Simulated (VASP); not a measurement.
Wanted: the native input for a VASP 6.6.1 run.

```yaml
Task: single point
Functional: PBEsol
Potentials_or_basis: VASP PAW PBE potentials, release 64 (Ta_pv, Ru_pv)
Cutoff: 520 eV
k_mesh: 16 × 16 × 14
Occupations: gaussian, width 0.15 eV
Spin: no spin polarisation
Dipole_correction: no
Further_INCAR_settings: ALGO = Fast; EDIFF = 1e-07; NBANDS = 20
```

The structure of TaRu lies in POSCAR:

```
TaRu
1.0
    3.4535536000      0.0000000000      0.0000000000
    0.0000000000      2.6524464000      0.0000000000
    0.0000000000      0.0000000000      3.3890000000
Ta Ru
1 1
Direct
    0.5000000000      0.5000000000      0.5000000000
    0.0000000000      0.0000000000      0.0000000000
```

This cell differs from its parent crystal: strain +0.1312 x Voigt [1, -1, 0, 0, 0, 0].

These files were run (other wordings do the same):

INCAR

```
SYSTEM = TaRu
PREC     = Accurate       ! precision mode
ENCUT    = 520            ! plane-wave cutoff, eV
EDIFF    = 1E-7           ! SCF threshold, eV
ISMEAR   = 0              ! smearing method
SIGMA    = 0.15           ! smearing width, eV
LREAL    = .FALSE.        ! projectors in reciprocal space
LASPH    = .TRUE.         ! aspherical terms in the spheres
NELM     = 80             ! most SCF steps
ALGO     = Fast           ! electronic algorithm
ISIF     = 2              ! what is computed and relaxed
LWAVE    = .FALSE.        ! write WAVECAR
LCHARG   = .TRUE.         ! write CHGCAR
GGA      = PS             ! functional
LELF     = .TRUE.         ! ELF
LVHAR    = .TRUE.       
NBANDS   = 20             ! bands
```

KPOINTS

```
regular mesh
0
G
  16 16 14
  0 0 0
```

Potentials or basis: VASP PAW PBE potentials, release 64 (Ta_pv, Ru_pv).

Launch:

```console
$ cat potpaw_PBE.64/Ta_pv/POTCAR potpaw_PBE.64/Ru_pv/POTCAR > POTCAR
$ mpirun -np 1 vasp_std > vasp.out
```

Results of the run:

```yaml
Pressure: 5.1 GPa
```

Caveat: the cell differs from its parent crystal (strain +0.1312 x Voigt [1, -1, 0, 0, 0, 0]); the PAW data sets were made with another functional, which shifts forces and pressure a little.

Wall time 5.2 min on 1 thread of Intel Xeon 6975P-C (shared host), peak memory 0.48 GiB.
